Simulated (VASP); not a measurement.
# W3Au (Cmmm) in VASP: single point with PBEsol

Aim: the single point of W3Au with PBEsol.

Everything below comes from runs of VASP 6.6.1. Logs are shortened: lines on timing, memory, paths and dates and some standing lists are left out, and cuts for length are marked.

## (1) The cell of the first run

The structure is orthorhombic, space group Cmmm (No. 65). Conventional cell: a = 3.363 Å, b = 4.262 Å, c = 9.077 Å, α = 90.00°, β = 90.00°, γ = 90.00°. Au (site symmetry mmm) has 8 W at 2.71 to 3.01 Å and 6 Au at 2.71 to 3.36 Å within 3.6 Å. W (site symmetry mm2) has 4 Au at 2.71 to 3.01 Å and 10 W at 2.71 to 3.36 Å within 3.6 Å. Within 3.6 Å of W (site symmetry mmm) lie 14 W at 2.71 to 3.36 Å.

## (2) Single point, PBEsol (Re replaced by Au, lengths x 0.986, strained)

File INCAR:

```
SYSTEM = W3Au
PREC = Accurate ; ENCUT = 520
EDIFF = 1E-7 ; ISMEAR = 0
SIGMA = 0.1 ; LREAL = .False.
LASPH = .True. ; NELM = 60
ALGO = Fast ; ISIF = 2
LWAVE = .False. ; LCHARG = .False.
GGA = PS ; NBANDS = 34
```

File KPOINTS:

```
regular mesh
0
Gamma
  16 16 6
  0 0 0
```

File POSCAR:

```
W3Au
1.0
    1.6813390932     -2.1311884210      0.0000000000
    1.6813390932      2.1311884210      0.0000000000
    0.0000000000      0.0000000000      9.0766105723
Au W
1 3
Direct
    0.0000000000      0.0000000000      0.0000000000
    0.5000000000      0.5000000000      0.7664690366
    0.0000000000      0.0000000000      0.5000000000
    0.5000000000      0.5000000000      0.2335309634
```

Potentials or basis: VASP PAW PBE potentials, release 64 (Au, W_sv).

Launch:

```
cat potpaw_PBE.64/Au/POTCAR potpaw_PBE.64/W_sv/POTCAR > POTCAR
mpirun -np 1 vasp_std > vasp.out
```

OUTCAR:

```text
SYSTEM = W3Au
   PREC = Accurate
   ENCUT = 520
   EDIFF = 1E-7
   ISMEAR = 0
   LREAL = .False.
   LASPH = .True.
   NELM = 60
   ISIF = 2
   GGA = PS

 ion  position               nearest neighbor table
   1  0.000  0.000  0.000-   2 2.71   4 2.71   2 2.71   4 2.71   2 3.01   4 3.01   2 3.01   4 3.01

   2  0.500  0.500  0.766-   1 2.71   1 2.71   3 2.95   3 2.95   1 3.01   1 3.01   3 3.22   3 3.22

   3  0.000  0.000  0.500-   2 2.95   4 2.95   2 2.95   4 2.95   2 3.22   4 3.22   2 3.22   4 3.22

   4  0.500  0.500  0.234-   1 2.71   1 2.71   3 2.95   3 2.95   1 3.01   1 3.01   3 3.22   3 3.22

  LATTYP: Found a base centered orthorhombic cell.
 ALAT       =     3.3626781864
 B/A-ratio  =     1.2675541951
 C/A-ratio  =     2.6992207012

  Lattice vectors:

 A1 = (   1.6813390932,  -2.1311884210,   0.0000000000)
 A2 = (   1.6813390932,   2.1311884210,   0.0000000000)
 A3 = (   0.0000000000,   0.0000000000,   9.0766105723)

Analysis of symmetry for initial positions (statically):
=====================================================================
 Subroutine PRICEL returns:
 Original cell was already a primitive cell.

 Routine SETGRP: Setting up the symmetry group for a
 base centered orthorhombic supercell.

 Subroutine GETGRP returns: Found  8 space group operations
 (whereof  8 operations were pure point group operations)
 out of a pool of  8 trial point group operations.

The static configuration has the point symmetry D_2h.

Analysis of symmetry for dynamics (positions and initial velocities):
=====================================================================
 Subroutine PRICEL returns:
 Original cell was already a primitive cell.

 Routine SETGRP: Setting up the symmetry group for a
 base centered orthorhombic supercell.

 Subroutine GETGRP returns: Found  8 space group operations
 (whereof  8 operations were pure point group operations)
 out of a pool of  8 trial point group operations.

The dynamic configuration has the point symmetry D_2h.

 Subroutine INISYM returns: Found  8 space group operations
 (whereof  8 operations are pure point group operations),
 and found     1 'primitive' translations

----------------------------------------------------------------------------------------

                                     Primitive cell

  volume of cell :      65.0475

  direct lattice vectors                    reciprocal lattice vectors
     1.681339093 -2.131188421  0.000000000     0.297382011 -0.234610884  0.000000000
     1.681339093  2.131188421  0.000000000     0.297382011  0.234610884  0.000000000
     0.000000000  0.000000000  9.076610572     0.000000000  0.000000000  0.110173285

  length of vectors
     2.714565385  2.714565385  9.076610572     0.378785331  0.378785331  0.110173285

  position of ions in fractional coordinates (direct lattice)
     0.000000000  0.000000000  0.000000000
     0.500000000  0.500000000  0.766469037
     0.000000000  0.000000000  0.500000000
     0.500000000  0.500000000  0.233530963

  ion indices of the primitive-cell ions
   primitive index   ion index
                 1           1
                 2           2
                 3           3
                 4           4

----------------------------------------------------------------------------------------

 KPOINTS: regular mesh

Automatic generation of k-mesh.
 Grid dimensions read from file:
 generate k-points for:   16   16    6

 Generating k-lattice:

  Cartesian coordinates                     Fractional coordinates (reciprocal lattice)
     0.018586376 -0.014663180  0.000000000     0.062500000  0.000000000  0.000000000
     0.018586376  0.014663180  0.000000000     0.000000000  0.062500000  0.000000000
     0.000000000  0.000000000  0.018362214     0.000000000  0.000000000  0.166666667

  Length of vectors
     0.023674083  0.023674083  0.018362214

  Shift w.r.t. Gamma in fractional coordinates (k-lattice)
     0.000000000  0.000000000  0.000000000

 Subroutine IBZKPT returns following result:
 ===========================================

 Found    292 irreducible k-points:

 Following reciprocal coordinates:
            Coordinates               Weight
  0.000000  0.000000  0.000000      1.000000
  0.062500  0.000000  0.000000      4.000000
  0.125000  0.000000  0.000000      4.000000
  0.187500 -0.000000  0.000000      4.000000
  0.250000  0.000000  0.000000      4.000000
  0.312500  0.000000  0.000000      4.000000
[... 16 lines left out ...]
 -0.125000  0.062500  0.000000      4.000000
 -0.062500  0.062500  0.000000      2.000000
 [... further k-points ...]
   k-points           NKPTS =    292   k-points in BZ     NKDIM =    292   number of bands    NBANDS=     34
   number of dos      NEDOS =    301   number of ions     NIONS =      4
   total plane-waves  NPLWV =  28000
   dimension x,y,z NGX =    20 NGY =   20 NGZ =   70
   dimension x,y,z NGXF=    40 NGYF=   40 NGZF=  140
   ions per type =               1   3
   NGX,Y,Z   is equivalent  to a cutoff of  12.25, 12.25, 12.82 a.u.
   NGXF,Y,Z  is equivalent  to a cutoff of  24.50, 24.50, 25.64 a.u.
 SYSTEM =  W3Au
   PREC   = accura    normal or accurate (medium, high low for compatibility)
   ISTART =      0    job   : 0-new  1-cont  2-samecut
   ICHARG =      2    charge: 1-file 2-atom 10-const
   ISPIN  =      1    spin polarized calculation?
   LNONCOLLINEAR =      F non collinear calculations
   LSORBIT =      F    spin-orbit coupling
   LASPH  =      T    aspherical Exc in radial PAW
   ENCUT  =  520.0 eV  38.22 Ry    6.18 a.u.   5.05  5.05 16.88*2*pi/ulx,y,z
   NELM   =     60;   NELMIN=  2; NELMDL= -5     # of ELM steps
   EDIFF  = 0.1E-06   stopping-criterion for ELM
   LREAL  =      F    real-space projection
   EDIFFG = 0.1E-05   stopping-criterion for IOM
   NSW    =      0    number of steps for IOM
   IBRION =     -1    ionic relax: 0-MD 1-quasi-New 2-CG
   NFREE  =      0    steps in history (QN), initial steepest desc. (CG)
   ISIF   =      2    stress and relaxation
   ISYM   =      2    0-nonsym 1-usesym 2-fastsym
   POTIM  = 0.5000    time-step for ionic-motion
   TEBEG  =    0.0;   TEEND  =   0.0 temperature during run
   PSTRESS=    0.0 pullay stress
   NELECT =      53.0000    total number of electrons
   NUPDOWN=      -1.0000    fix difference up-down
   EMIN   =  10.00;   EMAX   =-10.00  energy-range for DOS
   EFERMI =   0.00;   METHOD = LEGACY
   ISMEAR =     0;   SIGMA  =   0.10  broadening in eV -4-tet -1-fermi 0-gaus
   EFERMI_NEDOS =   21; number of points for ismear=-14 and -15
   IALGO  =     68    algorithm
   IMIX   =      4    mixing-type and parameters
     AMIX     =   0.40;   BMIX     =  1.00
     AMIX_MAG =   1.60;   BMIX_MAG =  1.00
  volume/ion in A,a.u.               =      16.26       109.74
  Fermi-wavevector in a.u.,A,eV,Ry     =   1.529055  2.889495 31.810555  2.338010
  Thomas-Fermi vector in A             =   2.636729
   LORBIT       =      0    0 simple, 1 ext, 2 COOP (PROOUT), +10 PAW based schemes
   GGA     = PS    functional components
   LHFCALC =     F    Hartree Fock is set to
   AEXX    =    0.0000 exact exchange contribution
   IVDW    =     0    specifies the selected vdW correction
   LEPSILON=     F    determine dielectric tensor
   LRPA    =     F    only Hartree local field effects (RPA)
 non-spin polarized calculation
 RMM-DIIS sequential band-by-band and
 Gauss-broadening in eV      SIGMA  =   0.10
  energy-cutoff  :      520.00
  volume of cell :       65.05
 maximum number of plane-waves:      1792
   NGX = 11   NGY = 11   NGZ = 33

 number of electron      52.9999999 magnetization

 Free energy of the ion-electron system (eV)
  ---------------------------------------------------
  ext. energy  EPLUGINS =         0.00000000
  ---------------------------------------------------
  free energy    TOTEN  =       -43.80666706 eV

  energy without entropy =      -43.79546001  energy(sigma->0) =      -43.80106354

 E-fermi :  11.0073     XC(G=0): -13.5106

 val. band max:       11.0026054709   @ k =   0.1250   0.0000   0.5000
 cond. band min:      11.0087146232   @ k =  -0.2500   0.2500   0.0000
 fundamental gap:      0.0061091523
 Fermi energy:        11.0072927415

 k-point     1 :       0.0000    0.0000    0.0000
  band No.  band energies     occupation
      1     -63.3432      2.00000
      2     -63.2697      2.00000
      3     -63.2642      2.00000
      4     -27.8235      2.00000
      5     -27.6037      2.00000
      6     -27.3035      2.00000
[... 26 lines left out ...]
     33      13.8165      0.00000
     34      14.0797      0.00000

 k-point     2 :       0.0625    0.0000    0.0000
  band No.  band energies     occupation
      1     -63.3404      2.00000
      2     -63.2671      2.00000
      3     -63.2618      2.00000
      4     -27.8152      2.00000
      5     -27.6014      2.00000
      6     -27.3067      2.00000
[... 26 lines left out ...]
     33      13.7783      0.00000
     34      13.9980      0.00000

 k-point     3 :       0.1250    0.0000    0.0000
  band No.  band energies     occupation
      1     -63.3324      2.00000
      2     -63.2597      2.00000
      3     -63.2549      2.00000
      4     -27.7914      2.00000
      5     -27.5969      2.00000
      6     -27.3196      2.00000
[... 26 lines left out ...]
     33      13.6255      0.00000
     34      13.7873      0.00000

 k-point     4 :       0.1875   -0.0000    0.0000
  band No.  band energies     occupation
      1     -63.3204      2.00000
      2     -63.2486      2.00000
      3     -63.2447      2.00000
      4     -27.7556      2.00000
      5     -27.6015      2.00000
      6     -27.3628      2.00000
[... 26 lines left out ...]
     33      13.4501      0.00000
     34      13.7204      0.00000

 k-point     5 :       0.2500    0.0000    0.0000
  band No.  band energies     occupation
      1     -63.3063      2.00000
      2     -63.2355      2.00000
      3     -63.2325      2.00000
      4     -27.7187      2.00000
      5     -27.6519      2.00000
      6     -27.4745      2.00000
[... 621 lines left out ...]
 k-point    22 :      -0.1875    0.0625    0.0000
  band No.  band energies     occupation
      1     -63.3190      2.00000
      2     -63.2467      2.00000
      3     -63.2424      2.00000
      4     -27.7593      2.00000
      5     -27.5869      2.00000
      6     -27.3376      2.00000
[... 26 lines left out ...]
     33      13.3766      0.00000
     34      13.7800      0.00000

 k-point    23 :      -0.1250    0.0625    0.0000
  band No.  band energies     occupation
      1     -63.3306      2.00000
      2     -63.2576      2.00000
      3     -63.2526      2.00000
      4     -27.7916      2.00000
      5     -27.5883      2.00000
      6     -27.3047      2.00000
[... 26 lines left out ...]
     33      13.4741      0.00000
     34      13.7900      0.00000

 k-point    24 :      -0.0625    0.0625    0.0000
  band No.  band energies     occupation
      1     -63.3381      2.00000
      2     -63.2648      2.00000
      3     -63.2594      2.00000
      4     -27.8113      2.00000
      5     -27.5964      2.00000
      6     -27.3014      2.00000
[... 26 lines left out ...]
     33      13.5803      0.00000
     34      13.7976      0.00000

 [... further k-points ...]
[... 5 lines left out ...]
  --------------------------------------------------------------------------------------
  -------------------------------------------------------------------------------------
  Total       -1.3013824     -0.9136729     -2.4527115      0.0000000      0.0000000      0.0000000
  in kB      -32.0541785    -22.5045576    -60.4124139      0.0000000      0.0000000      0.0000000
  external PRESSURE =     -38.3237167 kB  Pullay stress =       0.0000000 kB

 VOLUME and BASIS-vectors are now :
 -----------------------------------------------------------------------------
  energy-cutoff  :      520.00
  volume of cell :       65.05
      direct lattice vectors                 reciprocal lattice vectors
     1.681339093 -2.131188421  0.000000000     0.297382011 -0.234610884  0.000000000
     1.681339093  2.131188421  0.000000000     0.297382011  0.234610884  0.000000000
     0.000000000  0.000000000  9.076610572     0.000000000  0.000000000  0.110173285

 POSITION                                       TOTAL-FORCE (eV/Angst)
 -----------------------------------------------------------------------------------
      0.00000      0.00000      0.00000         0.000000      0.000000      0.000000
      1.68134      0.00000      6.95694         0.000000      0.000000     -2.806254
      0.00000      0.00000      4.53831         0.000000      0.000000      0.000000
      1.68134      0.00000      2.11967        -0.000000      0.000000      2.806254
 -----------------------------------------------------------------------------------
    total drift:                                0.000000      0.000000      0.000000

  FREE ENERGIE OF THE ION-ELECTRON SYSTEM (eV)
  ---------------------------------------------------
  free  energy   TOTEN  =       -43.8066670584 eV

  energy  without entropy=      -43.7954600144  energy(sigma->0) =      -43.80106354
```

Run time: 19 min. Hardware: 1 thread of Intel Xeon 8259CL, shared host; peak memory 0.6 GiB.

Results:

| Quantity | Value |
| --- | --- |
| Free energy | -43.8067 eV |
| Pressure | -3.8 GPa |
| Largest force | 2.806 eV/Å |
| Band gap on the k mesh | zero (an odd number of electrons rules out a gap without spin polarisation) |

Forces in eV/Å, atoms in the order of the input:
```
Au   0.000  0.000  0.000
W    0.000  0.000 -2.806
W    0.000  0.000  0.000
W    0.000  0.000  2.806
```

Levels at points of the mesh, in eV from the Fermi level:
```tsv
k point	band 23	band 24	band 25	band 26	band 27	band 28	band 29	band 30	band 31	band 32
(0.00, 0.00, 0.00)	-3.26	-2.51	-2.12	-1.36	-0.20	0.55	1.33	1.90	2.21	2.79
(0.50, 0.00, 0.00)	-2.75	-2.71	-0.38	-0.36	0.04	1.69	1.70	1.93	2.09	2.37
(0.50, 0.50, 0.00)	-2.24	-1.67	0.21	0.74	1.23	1.23	2.31	2.70	5.64	5.92
(0.00, 0.00, 0.50)	-3.02	-2.64	-1.67	-1.41	-1.33	0.07	1.77	2.50	2.50	2.68
(0.50, 0.00, 0.50)	-2.48	-2.10	-1.39	-1.26	0.17	1.57	1.59	2.12	2.42	2.64
(0.50, 0.50, 0.50)	-1.95	-1.77	0.29	0.71	0.72	0.99	2.00	4.03	4.15	5.15
```

Caveat: the cell differs from its parent crystal (Re replaced by Au, lengths x 0.986, strained); the cell stands under tension; the PAW data sets were made with another functional, which shifts forces and pressure a little; spin-orbit coupling is left out, which moves the levels of the heavy elements.
